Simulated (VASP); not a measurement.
# MnPt3 (Pm-3m) in VASP: a series of runs

MnPt3 is run at these levels: r2SCAN; tasks: single point.

All numbers are computed with VASP 6.6.1; they aren't measurements. Logs are shortened: lines on timing, memory, paths and dates and some standing lists are left out, and cuts for length are marked.

**1. The cell of the first run**

The structure is cubic, space group Pm-3m (No. 221). Conventional cell: a = 3.765 Å, b = 3.765 Å, c = 3.765 Å, α = 90.00°, β = 90.00°, γ = 90.00°. Mn (site symmetry m-3m) has 12 Pt at 2.66 Å within 3.5 Å. Within 3.5 Å of Pt (site symmetry 4/mmm) lie 4 Mn at 2.66 Å and 8 Pt at 2.66 Å.

**2. Single point, r2SCAN, collinear spin, ferromagnetic start**

Contents of POSCAR:

```
MnPt3
1.0
    3.7654086000      0.0000000000      0.0000000000
    0.0000000000      3.7654086000      0.0000000000
    0.0000000000      0.0000000000      3.7654086000
Mn Pt
1 3
Direct
    0.0000000000      0.0000000000      0.0000000000
    0.0000000000      0.5000000000      0.5000000000
    0.5000000000      0.0000000000      0.5000000000
    0.5000000000      0.5000000000      0.0000000000
```

Contents of INCAR.step1:

```
  ALGO = Normal
  EDIFF = 1E-4
  ENCUT = 520
  GGA = PE
  ISMEAR = -1
  ISPIN = 2
  LASPH = T
  LCHARG = F
  LMAXMIX = 4
  LREAL = F
  LWAVE = T
  MAGMOM = 2.8 0 0 0
  NBANDS = 34
  NELM = 150
  PREC = Accurate
  SIGMA = 0.15
```

Contents of INCAR.step2:

```
  ALGO = Normal
  EDIFF = 1E-6
  ENCUT = 520
  ISIF = 2
  ISMEAR = -1
  ISPIN = 2
  ISTART = 1
  LASPH = T
  LCHARG = F
  LMAXMIX = 4
  LMIXTAU = T
  LORBIT = 11
  LREAL = F
  LWAVE = F
  MAGMOM = 2.8 0 0 0
  METAGGA = R2SCAN
  NBANDS = 34
  NELM = 150
  PREC = Accurate
  SIGMA = 0.15
```

Contents of KPOINTS:

```
k-points
0
Gamma
  6 6 6
```

Potentials or basis: VASP PAW PBE potentials, release 64 (Mn_pv, Pt).

Command:

```sh
$ cat potpaw_PBE.64/Mn_pv/POTCAR potpaw_PBE.64/Pt/POTCAR > POTCAR
$ cp INCAR.step1 INCAR
$ mpirun -np 1 vasp_std > vasp.out
$ cp INCAR.step2 INCAR
$ mpirun -np 1 vasp_std > vasp.out
```

OUTCAR:

```text
EDIFF = 1E-6
   ENCUT = 520
   ISIF = 2
   ISMEAR = -1
   ISPIN = 2
   ISTART = 1
   LASPH = T
   LORBIT = 11
   LREAL = F
   METAGGA = R2SCAN
   NELM = 150
   PREC = Accurate

 ion  position               nearest neighbor table
   1  0.000  0.000  0.000-   2 2.66   3 2.66   4 2.66   2 2.66   3 2.66   2 2.66   4 2.66   2 2.66
                             3 2.66   4 2.66   3 2.66   4 2.66
   2  0.000  0.500  0.500-   1 2.66   3 2.66   4 2.66   1 2.66   4 2.66   1 2.66   3 2.66   1 2.66
                             3 2.66   4 2.66   4 2.66   3 2.66
   3  0.500  0.000  0.500-   1 2.66   2 2.66   4 2.66   1 2.66   4 2.66   2 2.66   4 2.66   4 2.66
                             1 2.66   2 2.66   1 2.66   2 2.66
   4  0.500  0.500  0.000-   1 2.66   2 2.66   3 2.66   2 2.66   3 2.66   1 2.66   3 2.66   3 2.66
                             1 2.66   2 2.66   2 2.66   1 2.66

  LATTYP: Found a simple cubic cell.
 ALAT       =     3.7654086000

  Lattice vectors:

 A1 = (   3.7654086000,   0.0000000000,   0.0000000000)
 A2 = (   0.0000000000,   3.7654086000,   0.0000000000)
 A3 = (   0.0000000000,   0.0000000000,   3.7654086000)

Analysis of symmetry for initial positions (statically):
=====================================================================
 Subroutine PRICEL returns:
 Original cell was already a primitive cell.

 Routine SETGRP: Setting up the symmetry group for a
 simple cubic supercell.

 Subroutine GETGRP returns: Found 48 space group operations
 (whereof 48 operations were pure point group operations)
 out of a pool of 48 trial point group operations.

The static configuration has the point symmetry O_h .

Analysis of symmetry for dynamics (positions and initial velocities):
=====================================================================
 Subroutine PRICEL returns:
 Original cell was already a primitive cell.

 Routine SETGRP: Setting up the symmetry group for a
 simple cubic supercell.

 Subroutine GETGRP returns: Found 48 space group operations
 (whereof 48 operations were pure point group operations)
 out of a pool of 48 trial point group operations.

The dynamic configuration has the point symmetry O_h .

Analysis of structural, dynamic, and magnetic symmetry:
=====================================================================
 Subroutine PRICEL returns:
 Original cell was already a primitive cell.

 Routine SETGRP: Setting up the symmetry group for a
 simple cubic supercell.

 Subroutine GETGRP returns: Found 48 space group operations
 (whereof 48 operations were pure point group operations)
 out of a pool of 48 trial point group operations.

The overall configuration has the point symmetry O_h .

 Subroutine INISYM returns: Found 48 space group operations
 (whereof 48 operations are pure point group operations),
 and found     1 'primitive' translations

----------------------------------------------------------------------------------------

                                     Primitive cell

  volume of cell :      53.3871

  direct lattice vectors                    reciprocal lattice vectors
     3.765408600  0.000000000  0.000000000     0.265575428  0.000000000  0.000000000
     0.000000000  3.765408600  0.000000000     0.000000000  0.265575428  0.000000000
     0.000000000  0.000000000  3.765408600     0.000000000  0.000000000  0.265575428

  length of vectors
     3.765408600  3.765408600  3.765408600     0.265575428  0.265575428  0.265575428

  position of ions in fractional coordinates (direct lattice)
     0.000000000  0.000000000  0.000000000
     0.000000000  0.500000000  0.500000000
     0.500000000  0.000000000  0.500000000
     0.500000000  0.500000000  0.000000000

  ion indices of the primitive-cell ions
   primitive index   ion index
                 1           1
                 2           2
                 3           3
                 4           4

----------------------------------------------------------------------------------------

 KPOINTS: k-points

Automatic generation of k-mesh.
 Grid dimensions read from file:
 generate k-points for:    6    6    6

 Generating k-lattice:

  Cartesian coordinates                     Fractional coordinates (reciprocal lattice)
     0.044262571  0.000000000  0.000000000     0.166666667  0.000000000  0.000000000
     0.000000000  0.044262571  0.000000000     0.000000000  0.166666667  0.000000000
     0.000000000  0.000000000  0.044262571     0.000000000  0.000000000  0.166666667

  Length of vectors
     0.044262571  0.044262571  0.044262571

  Shift w.r.t. Gamma in fractional coordinates (k-lattice)
     0.000000000  0.000000000  0.000000000

 Subroutine IBZKPT returns following result:
 ===========================================

 Found     20 irreducible k-points:

 Following reciprocal coordinates:
            Coordinates               Weight
  0.000000  0.000000  0.000000      1.000000
  0.166667  0.000000  0.000000      6.000000
  0.333333  0.000000  0.000000      6.000000
  0.500000  0.000000  0.000000      3.000000
  0.166667  0.166667  0.000000     12.000000
  0.333333  0.166667  0.000000     24.000000
[... 12 lines left out ...]
  0.500000  0.500000  0.333333      6.000000
  0.500000  0.500000  0.500000      1.000000
   k-points           NKPTS =     20   k-points in BZ     NKDIM =     20   number of bands    NBANDS=     34
   number of dos      NEDOS =    301   number of ions     NIONS =      4
   total plane-waves  NPLWV =  21952
   dimension x,y,z NGX =    28 NGY =   28 NGZ =   28
   dimension x,y,z NGXF=    56 NGYF=   56 NGZF=   56
   ions per type =               1   3
   NGX,Y,Z   is equivalent  to a cutoff of  12.36, 12.36, 12.36 a.u.
   NGXF,Y,Z  is equivalent  to a cutoff of  24.72, 24.72, 24.72 a.u.
 SYSTEM =  unknown system
   PREC   = accura    normal or accurate (medium, high low for compatibility)
   ISTART =      1    job   : 0-new  1-cont  2-samecut
   ICHARG =      0    charge: 1-file 2-atom 10-const
   ISPIN  =      2    spin polarized calculation?
   LNONCOLLINEAR =      F non collinear calculations
   LSORBIT =      F    spin-orbit coupling
   LASPH  =      T    aspherical Exc in radial PAW
   ENCUT  =  520.0 eV  38.22 Ry    6.18 a.u.   7.00  7.00  7.00*2*pi/ulx,y,z
   NELM   =    150;   NELMIN=  2; NELMDL=  0     # of ELM steps
   EDIFF  = 0.1E-05   stopping-criterion for ELM
   LREAL  =      F    real-space projection
   EDIFFG = 0.1E-04   stopping-criterion for IOM
   NSW    =      0    number of steps for IOM
   IBRION =     -1    ionic relax: 0-MD 1-quasi-New 2-CG
   NFREE  =      0    steps in history (QN), initial steepest desc. (CG)
   ISIF   =      2    stress and relaxation
   ISYM   =      2    0-nonsym 1-usesym 2-fastsym
   POTIM  = 0.5000    time-step for ionic-motion
   TEBEG  =    0.0;   TEEND  =   0.0 temperature during run
   PSTRESS=    0.0 pullay stress
   NELECT =      43.0000    total number of electrons
   NUPDOWN=      -1.0000    fix difference up-down
   EMIN   =  10.00;   EMAX   =-10.00  energy-range for DOS
   EFERMI =   0.00;   METHOD = LEGACY
   ISMEAR =    -1;   SIGMA  =   0.15  broadening in eV -4-tet -1-fermi 0-gaus
   EFERMI_NEDOS =   21; number of points for ismear=-14 and -15
   IALGO  =     38    algorithm
   IMIX   =      4    mixing-type and parameters
     AMIX     =   0.40;   BMIX     =  1.00
     AMIX_MAG =   1.60;   BMIX_MAG =  1.00
  volume/ion in A,a.u.               =      13.35        90.07
  Fermi-wavevector in a.u.,A,eV,Ry     =   1.523183  2.878399 31.566710  2.320088
  Thomas-Fermi vector in A             =   2.631661
   LORBIT       =     11    0 simple, 1 ext, 2 COOP (PROOUT), +10 PAW based schemes
   METAGGA = R2SCAN    functional components
   LHFCALC =     F    Hartree Fock is set to
   AEXX    =    0.0000 exact exchange contribution
   IVDW    =     0    specifies the selected vdW correction
   LEPSILON=     F    determine dielectric tensor
   LRPA    =     F    only Hartree local field effects (RPA)
 spin polarized calculation
  energy-cutoff  :      520.00
  volume of cell :       53.39
 maximum number of plane-waves:      1472
   NGX = 15   NGY = 15   NGZ = 15

 number of electron      43.0000032 magnetization       4.3558059

 Free energy of the ion-electron system (eV)
  ---------------------------------------------------
  ext. energy  EPLUGINS =         0.00000000
  ---------------------------------------------------
  free energy    TOTEN  =      -170.81644239 eV

  energy without entropy =     -170.61892301  energy(sigma->0) =     -170.71768270

 E-fermi :  12.2209     XC(G=0): -15.0748

 val. band max:       12.1892651094   @ k =   0.5000   0.5000   0.3333
 cond. band min:      12.2249285338   @ k =   0.5000   0.1667   0.1667
 fundamental gap:      0.0356634244
 Fermi energy:        12.2208812478

 spin component 1

 k-point     1 :       0.0000    0.0000    0.0000
  band No.  band energies     occupation
      1     -40.1036      1.00000
      2     -40.1036      1.00000
      3     -40.1036      1.00000
      4       1.0220      1.00000
      5       3.7387      1.00000
      6       4.4498      1.00000
[... 709 lines left out ...]
     32      27.7304      0.00000
     33      27.8965      0.00000
 Fermi energy:        12.2208812478

 spin component 2

 k-point     1 :       0.0000    0.0000    0.0000
  band No.  band energies     occupation
      1     -34.6716      1.00000
      2     -34.6716      1.00000
      3     -34.6716      1.00000
      4       1.0004      1.00000
      5       3.8674      1.00000
      6       4.8925      1.00000
[... 709 lines left out ...]
     32      27.6600      0.00000
     33      27.8596      0.00000
 [bands above 33 left out]

------------------------ aborting loop because EDIFF is reached ----------------------------------------

  FORCE on cell =-STRESS in cart. coord.  units (eV):
  Direction    XX          YY          ZZ          XY          YZ          ZX
  --------------------------------------------------------------------------------------
  -------------------------------------------------------------------------------------
  Total       12.1163332     12.1163332     12.1163332      0.0000000     -0.0000000      0.0000000
  in kB      363.6180724    363.6180724    363.6180724      0.0000000     -0.0000000      0.0000000
  external PRESSURE =     363.6180724 kB  Pullay stress =       0.0000000 kB

 VOLUME and BASIS-vectors are now :
 -----------------------------------------------------------------------------
  energy-cutoff  :      520.00
  volume of cell :       53.39
      direct lattice vectors                 reciprocal lattice vectors
     3.765408600  0.000000000  0.000000000     0.265575428  0.000000000  0.000000000
     0.000000000  3.765408600  0.000000000     0.000000000  0.265575428  0.000000000
     0.000000000  0.000000000  3.765408600     0.000000000  0.000000000  0.265575428

 POSITION                                       TOTAL-FORCE (eV/Angst)
 -----------------------------------------------------------------------------------
      0.00000      0.00000      0.00000         0.000000      0.000000      0.000000
      0.00000      1.88270      1.88270         0.000000      0.000000      0.000000
      1.88270      0.00000      1.88270         0.000000      0.000000      0.000000
      1.88270      1.88270      0.00000         0.000000      0.000000      0.000000
 -----------------------------------------------------------------------------------
    total drift:                                0.000000      0.000000      0.000000

  FREE ENERGIE OF THE ION-ELECTRON SYSTEM (eV)
  ---------------------------------------------------
  free  energy   TOTEN  =      -170.8164423931 eV

  energy  without entropy=     -170.6189230100  energy(sigma->0) =     -170.71768270

 total charge

# of ion       s       p       d       tot
------------------------------------------
    1        0.341   6.300   5.009  11.650
    2        0.736   0.759   8.156   9.651
    3        0.736   0.759   8.156   9.651
    4        0.736   0.759   8.156   9.651
--------------------------------------------------
tot          2.549   8.578  29.477  40.603

 magnetization (x)

# of ion       s       p       d       tot
------------------------------------------
    1        0.016   0.038   3.811   3.865
    2       -0.021  -0.048   0.197   0.128
    3       -0.021  -0.048   0.197   0.128
    4       -0.021  -0.048   0.197   0.128
--------------------------------------------------
tot         -0.049  -0.106   4.402   4.248
```

Wall time 2.6 min (1 thread of AMD EPYC 9R45 (Zen 5), shared host); peak memory 0.19 GiB.

What came out:

```
Free energy                                           : -170.8164 eV
Pressure                                              : 36.4 GPa
Net moment                                            : 4.36 μB per cell
Site moments                                          : Mn +3.87; Pt +0.13 μB
Valence electrons inside the program's atomic spheres : Mn 11.65; Pt 9.65
```

Caveat: the cell stands under pressure; the PAW data sets were made with another functional, which shifts forces and pressure a little; spin-orbit coupling is left out, which moves the levels of the heavy elements.

**3. Single point, r2SCAN, collinear spin, ferromagnetic start**

This run uses another cell than the first one, of 13.72 Å³/atom.

Contents of POSCAR:

```
MnPt3
1.0
    3.7999555627      0.0000000000      0.0000000000
    0.0000000000      3.7999555627      0.0000000000
    0.0000000000      0.0000000000      3.7999555627
Mn Pt
1 3
Direct
    0.0000000000      0.0000000000      0.0000000000
    0.0000000000      0.5000000000      0.5000000000
    0.5000000000      0.0000000000      0.5000000000
    0.5000000000      0.5000000000      0.0000000000
```

Edit INCAR.step1 of step 2 so:

```diff
@@ -6,7 +6,7 @@
   ISPIN = 2
-  LASPH = T
-  LCHARG = F
+  LASPH = True
+  LCHARG = False
   LMAXMIX = 4
-  LREAL = F
-  LWAVE = T
+  LREAL = False
+  LWAVE = True
   MAGMOM = 2.8 0 0 0
```

Contents of INCAR.step2:

```
  ALGO = Normal
  EDIFF = 1E-6
  ENCUT = 520
  ISIF = 2
  ISMEAR = -1
  ISPIN = 2
  ISTART = 1
  LASPH = True
  LCHARG = True
  LELF = True
  LMAXMIX = 4
  LMIXTAU = True
  LORBIT = 11
  LREAL = False
  LVHAR = True
  LWAVE = False
  MAGMOM = 2.8 0 0 0
  METAGGA = R2SCAN
  NBANDS = 34
  NELM = 150
  PREC = Accurate
  SIGMA = 0.15
```

KPOINTS is that of step 2.

Potentials or basis: VASP PAW PBE potentials, release 64 (Mn_pv, Pt).

Command:

```sh
$ cat potpaw_PBE.64/Mn_pv/POTCAR potpaw_PBE.64/Pt/POTCAR > POTCAR
$ cp INCAR.step1 INCAR
$ mpirun -np 1 vasp_std > vasp.out
$ cp INCAR.step2 INCAR
$ mpirun -np 1 vasp_std > vasp.out
```

Wall time 2.2 min (1 thread of AMD EPYC 9R45 (Zen 5), shared host); peak memory 0.19 GiB.

The run converged. Its results:

```
Free energy                                           : -171.1046 eV
Pressure                                              : 26.0 GPa
Net moment                                            : 4.39 μB per cell
Site moments                                          : Mn +3.91; Pt +0.12 μB
Valence electrons inside the program's atomic spheres : Mn 11.60; Pt 9.57
```

Levels at points of the mesh, in eV from the Fermi level:
Spin up:
```
           k point  band 19  band 20  band 21  band 22  band 23  band 24  band 25  band 26  band 27  band 28
(0.00, 0.00, 0.00)    -0.52    -0.52     0.07     0.66     0.66     0.66     1.82     1.82     1.82     9.59
(0.50, 0.00, 0.00)    -2.45    -2.43    -2.30    -1.66    -1.00    -0.55     0.66     8.28     8.28     8.50
(0.50, 0.50, 0.00)    -2.84    -2.22    -2.22    -2.04    -1.87     0.56     1.61     2.27     2.27    11.61
(0.50, 0.50, 0.50)    -0.73    -0.73    -0.73    -0.68    -0.68    -0.43     0.11     0.11     0.11     6.12
```
Spin down:
| k point | band 15 | band 16 | band 17 | band 18 | band 19 | band 20 | band 21 | band 22 | band 23 | band 24 |
| --- | --- | --- | --- | --- | --- | --- | --- | --- | --- | --- |
| (0.00, 0.00, 0.00) | -1.14 | 0.32 | 0.95 | 0.95 | 0.95 | 1.92 | 1.92 | 1.92 | 2.95 | 2.95 |
| (0.50, 0.00, 0.00) | -2.97 | -2.28 | -2.28 | -2.17 | -0.84 | 0.96 | 1.38 | 1.38 | 2.10 | 2.41 |
| (0.50, 0.50, 0.00) | -2.93 | -2.93 | -2.86 | -1.81 | -1.76 | -1.32 | 1.81 | 1.81 | 2.19 | 2.53 |
| (0.50, 0.50, 0.50) | -2.35 | -0.61 | -0.61 | -0.61 | -0.58 | 0.38 | 0.38 | 0.38 | 2.59 | 2.59 |

Caveat: the cell stands under pressure; the PAW data sets were made with another functional, which shifts forces and pressure a little; spin-orbit coupling is left out, which moves the levels of the heavy elements.

(Continued in part 2 of 2.)
